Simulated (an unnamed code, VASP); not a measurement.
# HgSe: VASP beside the unnamed code

Aim: how closely do two programs agree when they are given the same cell, functional and k mesh? The cell is a member of a volume series, scaled by 0.97 from a relaxed one, so a pressure remains.

Calculated with the unnamed code; plane waves, with VASP 6.6.1 beside it; single point at PBEsol.

## 1. The starting structure

The structure is cubic, space group F-43m (No. 216). The conventional cell has a = 6.083 Å, b = 6.083 Å, c = 6.083 Å, α = 90.00°, β = 90.00°, γ = 90.00°. Nearest to Hg lie 4 Se at 2.63 Å. Nearest to Se lie 4 Hg at 2.63 Å. Farther neighbours and most contacts between anions are not listed.

## 2. The unnamed code: single point, PBEsol

The unnamed code runs on its default PAW (the set named soft_2) files.

With cell and atoms fixed, the geometry can't cause a difference; cores, projectors, grids and the points listed under the comparison can.

Input file input.yaml:

```yaml
crystal:
  lattice:
    - [0.0, 3.04131246, 3.04131246]
    - [3.04131246, 0.0, 3.04131246]
    - [3.04131246, 3.04131246, 0.0]
  atoms:
    - { symbol: Hg, position: [0.0, 0.0, 0.0] }
    - { symbol: Se, position: [0.75, 0.75, 0.75] }
hamiltonian:
  xc: pbesol
  pseudopotentials: { kind: paw }
kpoints:
  mp_grid: { grid: [10, 10, 10] }
scf:
  occupations: { method: gaussian, width: 0.05 }
  n_extra_bands: 4
output:
  forces: true
  stress: true
  eigenvalues: true
  write_density: true
  write_potential: true
  elf: true
  volumetric_format: npy
```

The run is started by

```
$ dft run input.yaml --threads 2 --pin off --max-ram 4608MiB --backend cpu --events-out ev --progress --plain --runs-dir out
```

Numbers of over 12 decimals in the logs are rounded to 6 here.

The program printed:

```text
scf.n_extra_bands = 4 over 18 filled bands (N_el = 36.0): the run solves 22 bands
Engine: dft, aarch64-unknown-linux-gnu
Pseudopotentials: kind: paw
Pseudopotential: Hg, paw, valence charge 20, recommended cutoff 420 eV (normal), Hg.paw
Pseudopotential: Se, paw, valence charge 16, recommended cutoff 420 eV (normal), Se.paw
Functional definition: PBEsol
  exchange = pbesol_x
  correlation = pbesol_c
Crystal: 2 atoms, lattice volume = 56.262 Å³
Basis set: ecut = 420 eV, 1067 PW (Γ), exchange–correlation on 60×60×60 points (8 copies of the dense FFT grid, shifted against one another)
Bands: 22, of which v1, the nominal top of the filled ones, is band 18 counted from 1 (17 counted from 0)
Symmetry: 24 space group operations
Space group: F-43m (ITA 216), of the structure as read, at distance tolerance 3.8e-5 Å
k-points: 47 of 1000 (time reversal used)
Non-local potential: Hg, projectors of the file, l = 0: 3, l = 1: 2, l = 2: 2, l = 3: 1
Non-local potential: Se, projectors of the file, l = 0: 2, l = 1: 2, l = 2: 3, l = 3: 1
PAW form: soft (Blöchl's): semilocal exchange-correlation on the pseudo side does not see the compensation charge
PAW frozen core: Hg, regenerated for the run's functional, and the local potential with it (the file was generated under x = pbe(κ = 0.804, μ = 0.219515), c = pbe(β = 0.066725))
PAW frozen core: Se, regenerated for the run's functional, and the local potential with it (the file was generated under x = pbe(κ = 0.804, μ = 0.219515), c = pbe(β = 0.066725))
PAW one-centre angular grid: Hg, 590 points (default); XC on 64 Gauss nodes
PAW one-centre angular grid: Se, 590 points (default); XC on 64 Gauss nodes
Initial density: superposition of atomic densities (neutral atoms: chi_scale 0, normalization atom), corrected by the library's trained network
Initial wavefunctions: pseudopotential atomic-orbital guess
Functional: x = pbesol(κ = 0.804, μ = 0.123457), c = pbesol(β = 0.046)
SCF iter   1: F=—  HF=-19092.626214 eV  |F-HF|=—  |Δ(HF+E_count)|=         —  Δρ=3.41e-3  dr2=1.03e-2  ethr=1.77e-3  ⟨swp⟩=6.0  Hψ=4441  notcnv=0
preconditioner: auto → none  [insulator: Δε(μ)=0.418 eV  Ē_g=11.217 eV  σ=0.050 eV  W_gap=0.67  n_scr=14 (ndim 8)  ℏωp=21.0 eV  f_vac=0.195  D(μ)=0.06/eV (n_scr^D=0)  ε∞_Penn≈4.5]
SCF iter   2: F=—  HF=-19092.624075 eV  |F-HF|=—  |Δ(HF+E_count)|=   2.14e-3  Δρ=1.04e-3  dr2=3.86e-4  ethr=2.87e-5  ⟨swp⟩=2.0  Hψ=2021  notcnv=0
SCF iter   3: F=—  HF=-19092.624147 eV  |F-HF|=—  |Δ(HF+E_count)|=   7.12e-5  Δρ=5.17e-4  dr2=1.04e-4  ethr=1.07e-6  ⟨swp⟩=2.0  Hψ=1693  notcnv=0
SCF iter   4: F=—  HF=-19092.624204 eV  |F-HF|=—  |Δ(HF+E_count)|=   5.73e-5  Δρ=1.81e-4  dr2=1.84e-5  ethr=2.89e-7  ⟨swp⟩=2.0  Hψ=1452  notcnv=0
SCF iter   5: F=—  HF=-19092.624203 eV  |F-HF|=—  |Δ(HF+E_count)|=   4.81e-7  Δρ=2.97e-5  dr2=4.05e-7  ethr=5.11e-8  ⟨swp⟩=2.0  Hψ=1411  notcnv=0
SCF iter   6: F=-19092.624204 eV  HF=-19092.624204 eV  |F-HF|=4.70e-8  |Δ(HF+E_count)|=   4.54e-7  Δρ=8.93e-6  dr2=2.09e-8  ethr=2.78e-10  ⟨swp⟩=9.3  Hψ=7091  notcnv=0
SCF 1 converged in 6 iterations: F = -19092.624204 eV  dr2 = 2.09e-8
  greatest PAW one-centre occupation: 1.000 electrons in one spin orbital (limit 2), on the Hg atom at site 0 (counted from 0), in its partial waves of l = 0
SCF converged after 6 iterations
Free energy (F): -19092.624204 eV
Harris-Foulkes:  -19092.624204 eV  (|F-HF|=4.70e-8)
Internal energy: -19092.624126 eV  (E = F + TS)
E sigma→0 (E₀):  -19092.624165 eV
Entropy (-TS):   -0.000078 eV (-0.039 meV/atom)
Fermi energy:    8.734142 eV
--- Per-component energies (eV) ---
  E_band       = -876.641335
  E_kinetic    = 721.832723
  E_local      = -5786.298196  (includes V_loc(G=0)·N_el)
  E_nonlocal   = -515.636440
  E_hartree    = 2643.919224
  E_xc         = -321.710896
  E_vxc        = -359.062519  (∫ρ·V_xc dr)
  E_paw        = -11668.472919  (= ΣΔE_a)
  E_vpaw       = -225.317626  (= ΣTr[D̂ρ^β])
  E_aug_tail   = 0.000307  (compensation charges beyond the density's cutoff)
  E_ewald      = -4167.595029
  E_core_change = 1.337102  (= ΣΔE_core)
  E_smearing   = -0.000078  (= −TS)
  E_closure    = 0.000000  (closes the sum)
  Σ components = -19092.624204   (vs F -19092.624204, Δ=0.00e0)
--- Forces (eV/Å), atoms counted from 1 ---
  atom   1  Hg    -0.00000000    -0.00000000    -0.00000000
  atom   2  Se     0.00000000    -0.00000000     0.00000000
  max |Σ_I F_I| component: 2.78e-17 eV/Å
--- Stress (GPa, compression-positive) ---
        1.356484       0.000000      -0.000000
       -0.000000       1.356484       0.000000
       -0.000000       0.000000       1.356484
  P = ⅓ Tr σ = 1.3565 GPa (13.565 kbar)
--- Band table (eV; the first three rows and the last of 47) ---
  k-point 0: bands = [... 14 lower, 2.3014, 7.6891, 8.7188, 8.7188, 8.7188, 14.1481, 14.1481, 14.1481]
  k-point 1: bands = [... 14 lower, 2.2995, 7.0684, 8.6130, 8.6130, 9.1518, 13.8587, 14.2938, 14.2938]
  k-point 2: bands = [... 14 lower, 2.2996, 6.0034, 8.3522, 8.3522, 9.6101, 13.7666, 14.6117, 14.6117]
  k-point 46: bands = [... 14 lower, 2.8960, 3.4098, 5.9825, 6.2842, 12.2165, 13.2763, 15.2706, 16.1444]
```

Elapsed: 3.1 s, on 2 threads of Arm Neoverse V2, shared host; peak memory 0.38 GiB.

The run ends at a pressure of 1.36 GPa.

## 3. VASP: single point, PBEsol

The same cell, functional, mesh and smearing now go to VASP, with its own data sets and cutoff.

Lines of VASP's logs that name or quote its potential files are left out.

The input asks for a relaxation, which ended at its first step since no free force or stress exceeded the threshold; so it serves as a single point.

Input file INCAR:

```
SYSTEM = HgSe
PREC = Accurate
ENCUT = 500
EDIFF = 1E-07
NELM = 100
ISMEAR = 0
SIGMA = 0.05
LREAL = .FALSE.
ALGO = Normal
GGA = PS
NBANDS = 15
LORBIT = 11
LWAVE = .FALSE.
LCHARG = .FALSE.
KPAR = 4
IBRION = 2
NSW = 50
ISIF = 4
EDIFFG = -0.002
```

Input file POSCAR:

```
HgSe
1.0
    0.0000000000      3.0413124556      3.0413124556
    3.0413124556      0.0000000000      3.0413124556
    3.0413124556      3.0413124556      0.0000000000
Hg Se
1 1
Direct
    0.0000000000      0.0000000000      0.0000000000
    0.7500000000      0.7500000000      0.7500000000
```

Input file KPOINTS:

```
Automatic mesh
0
Gamma
10 10 10
0 0 0
```

PAW data sets: Hg and Se (PBE family, release 64).

The run is started by

```
$ mpirun -np 4 vasp_std
```

The program printed:

```text
[banner, memory and clock lines left out]
running    4 mpi-ranks, on    1 nodes
 distrk:  each k-point on    1 cores,    4 groups
 distr:  one band on    1 cores,    1 groups

 POSCAR found type information on POSCAR HgSe
 POSCAR found :  2 types and       2 ions
|                                                                             |
|               ----> ADVICE to this user running VASP <----                  |
|                                                                             |
|     You enforced a specific xc type in the INCAR file but a different       |
|     [... a line on the potential file left out ...]
|     I HOPE YOU KNOW WHAT YOU ARE DOING!                                     |
|                                                                             |

 LDA part: xc-table for (Slater+PW92), standard interpolation
 POSCAR, INCAR and KPOINTS ok, starting setup
 FFT: planning ... GRIDC
 FFT: planning ... GRID_SOFT
 FFT: planning ... GRID
 WAVECAR not read
 entering main loop
       N       E                     dE             d eps       ncg     rms          rms(c)
DAV:   1     0.108474517302E+03    0.10847E+03   -0.83390E+03  1418   0.104E+03
DAV:   2    -0.105790110585E+01   -0.10953E+03   -0.10318E+03  1620   0.249E+02
DAV:   3    -0.509872062008E+01   -0.40408E+01   -0.40306E+01  1697   0.494E+01
DAV:   4    -0.511525415716E+01   -0.16534E-01   -0.16533E-01  1725   0.326E+00
DAV:   5    -0.511534344972E+01   -0.89293E-04   -0.89292E-04  1753   0.213E-01    0.790E+00
DAV:   6    -0.481612274393E+01    0.29922E+00   -0.53101E-01  1905   0.110E+01    0.616E+00
DAV:   7    -0.480269582123E+01    0.13427E-01   -0.12222E-01  1522   0.267E+00    0.274E+00
DAV:   8    -0.480032139795E+01    0.23744E-02   -0.16034E-02  1592   0.164E+00    0.197E-01
DAV:   9    -0.480004176888E+01    0.27963E-03   -0.16215E-03  1809   0.611E-01    0.650E-02
DAV:  10    -0.480003569217E+01    0.60767E-05   -0.13232E-04  1648   0.133E-01    0.298E-02
DAV:  11    -0.480004487854E+01   -0.91864E-05   -0.58747E-05  1641   0.978E-02    0.319E-02
DAV:  12    -0.480004085124E+01    0.40273E-05   -0.14565E-05  1662   0.567E-02    0.772E-03
DAV:  13    -0.480004088965E+01   -0.38417E-07   -0.79434E-07  1585   0.607E-03
   1 F= -.48000409E+01 E0= -.48000018E+01  d E =-.480004E+01
 curvature:   0.00 expect dE= 0.000E+00 dE for cont linesearch  0.000E+00
 trial: gam= 0.00000 g(F)=  0.234E-46 g(S)=  0.791E-33 ort = 0.000E+00 (trialstep = 0.100E+01)
 search vector abs. value=  0.100E-09
 reached required accuracy - stopping structural energy minimisation
```

From OUTCAR (step 3):

```text
ion  position               nearest neighbor table
   1  0.000  0.000  0.000-   2 2.63   2 2.63   2 2.63   2 2.63
   2  0.750  0.750  0.750-   1 2.63   1 2.63   1 2.63   1 2.63

  LATTYP: Found a face centered cubic cell.
 ALAT       =     6.0826249112

 Subroutine GETGRP returns: Found 24 space group operations
 (whereof 24 operations were pure point group operations)

The static configuration has the point symmetry T_d .

 Found     47 irreducible k-points:

   k-points           NKPTS =     47   k-points in BZ     NKDIM =     47   number of bands    NBANDS=     15

   dimension x,y,z NGX =    32 NGY =   32 NGZ =   32
   dimension x,y,z NGXF=    64 NGYF=   64 NGZF=   64

   ENCUT  =  500.0 eV  36.75 Ry    6.06 a.u.   7.84  7.84  7.84*2*pi/ulx,y,z

   NELECT =      18.0000    total number of electrons

 k-points in reciprocal lattice and weights: Automatic mesh
   0.00000000  0.00000000  0.00000000       0.001
   0.10000000  0.00000000  0.00000000       0.008
   0.20000000  0.00000000  0.00000000       0.008
   0.30000000  0.00000000  0.00000000       0.008
   0.40000000  0.00000000  0.00000000       0.008
   0.50000000  0.00000000  0.00000000       0.004
   0.10000000  0.10000000  0.00000000       0.006
   0.20000000  0.10000000  0.00000000       0.024
   0.30000000  0.10000000  0.00000000       0.024
[...]
-0.30000000  0.40000000  0.20000000       0.024
  -0.30000000  0.50000000  0.20000000       0.012

 average (electrostatic) potential at core
       1 -41.2074       2 -56.4824

 E-fermi :   1.6257

 k-point     1 :       0.0000    0.0000    0.0000
  band No.  band energies     occupation
    ...
      6      -4.8127      2.00000
      7       0.5751      2.00000
      8       1.6103      1.33643
      9       1.6103      1.33643
     10       1.6103      1.33643
     11       7.0266      0.00000
     12       7.0266      0.00000
     13       7.0266      0.00000
     14       9.9219      0.00000
     15      12.8855      0.00000

 k-point     2 :       0.1000    0.0000    0.0000
  band No.  band energies     occupation
    ...
      5      -4.8147      2.00000
      6      -4.8147      2.00000
      7      -0.0481      2.00000
      8       1.5040      1.99942
      9       1.5040      1.99942
     10       2.0445      0.00000
     11       6.7443      0.00000
     12       7.1732      0.00000
     13       7.1732      0.00000
     14      10.6618      0.00000
    ...

 k-point     3 :       0.2000    0.0000    0.0000
  band No.  band energies     occupation
    ...
      5      -4.8145      2.00000
      6      -4.8145      2.00000
      7      -1.1160      2.00000
      8       1.2422      2.00000
      9       1.2422      2.00000
     10       2.5007      0.00000
     11       6.6654      0.00000
     12       7.4920      0.00000
     13       7.4920      0.00000
     14      11.1920      0.00000
    ...

  Total        0.5915526      0.5915526      0.5915526      0.0000000      0.0000000      0.0000000
  in kB       16.8457683     16.8457683     16.8457683      0.0000000      0.0000000      0.0000000
  external PRESSURE =      16.8457683 kB  Pullay stress =       0.0000000 kB

  energy-cutoff  :      500.00
  volume of cell :       56.26
      direct lattice vectors                 reciprocal lattice vectors
     0.000000000  3.041312456  3.041312456    -0.164402707  0.164402707  0.164402707
     3.041312456  0.000000000  3.041312456     0.164402707 -0.164402707  0.164402707
     3.041312456  3.041312456  0.000000000     0.164402707  0.164402707 -0.164402707

 POSITION                                       TOTAL-FORCE (eV/Angst)
 -----------------------------------------------------------------------------------
      0.00000      0.00000      0.00000        -0.000000     -0.000000     -0.000000
      4.56197      4.56197      4.56197         0.000000      0.000000      0.000000
 -----------------------------------------------------------------------------------
    total drift:                                0.000000      0.000000      0.000000

  FREE ENERGIE OF THE ION-ELECTRON SYSTEM (eV)
  ---------------------------------------------------
  free  energy   TOTEN  =        -4.8000408897 eV

  energy  without entropy=       -4.7999626857  energy(sigma->0) =       -4.80000179

 reached required accuracy - stopping structural energy minimisation

 total charge
# of ion       s       p       d       tot
------------------------------------------
    1        0.715   0.418   9.382  10.514
    2        1.464   2.295   0.037   3.796
--------------------------------------------------
tot          2.179   2.713   9.418  14.310

[... 3 further parts left out ...]
```

CONTCAR:

```
HgSe
   1.00000000000000
     0.0000000000000000    3.0413124556000000    3.0413124556000000
     3.0413124556000000    0.0000000000000000    3.0413124556000000
     3.0413124556000000    3.0413124556000000    0.0000000000000000
  Hg              Se
     1     1
Direct
     0.0000000000000000    0.0000000000000000    0.0000000000000000
     0.7500000000000000    0.7500000000000000    0.7500000000000000
```

The PAW data sets were made with PBE, which is usual practice but a small mismatch for other functionals. The run keeps the 24 symmetry operations of its start, so it cannot find a distortion of lower symmetry.

## 4. Differences

Known differences besides the PAW data sets themselves: the data sets hold 36 valence electrons in the unnamed code (default PAW (the set named soft_2) files) and 18 in VASP; the cutoff is 420 eV in the unnamed code and 500 eV in VASP; the unnamed code makes its cores anew for this functional, VASP keeps those of its PBE data sets; VASP leaves aspherical gradient terms in its spheres out (LASPH is not set), the unnamed code keeps them. Total energies have different zeros and are not compared.

The two programs side by side:

```
      quantity  unnamed  VASP  difference
pressure (GPa)    1.36  1.68       -0.33
```

## 5. Looking for the cause

An all-electron run, which needs no data sets, serves as referee.

```
                              run  difference in pressure (GPa)
                         as above                         -0.33
The unnamed code's all-electron LAPW method                         -0.32
```

The further unnamed-code run took 20 s on 2 threads of Arm Neoverse V2, shared host.

## 6. What came out

```
difference in pressure (single point, PBEsol, volume scaled by 0.97) : -0.33 GPa
```

The difference in pressure is -0.33 GPa (single point, PBEsol), within the 1 GPa picked in this series as the mark of a large difference. For single point, PBEsol: no further run halves the difference in pressure; only the unnamed code's side was varied. The all-electron run, which needs no data set, lies 0.32 GPa from VASP and 0.013 GPa from the unnamed code's PAW result, so it sides with the unnamed code. How closely two codes agree says nothing of how well the functional describes the real material.

[Lines on the potential files, build, host, timing and source positions are cut from VASP's logs without a mark.]

[Logs are printed without paths, hosts, clocks, repeated set-up lines and the standing remarks that a program may print on its own settings, such as how far it seeks lower states.]

[Hosts, paths, dates, database ids (printed as entryN), source tags and the programs' standing remarks are cut or masked in the printed files.]
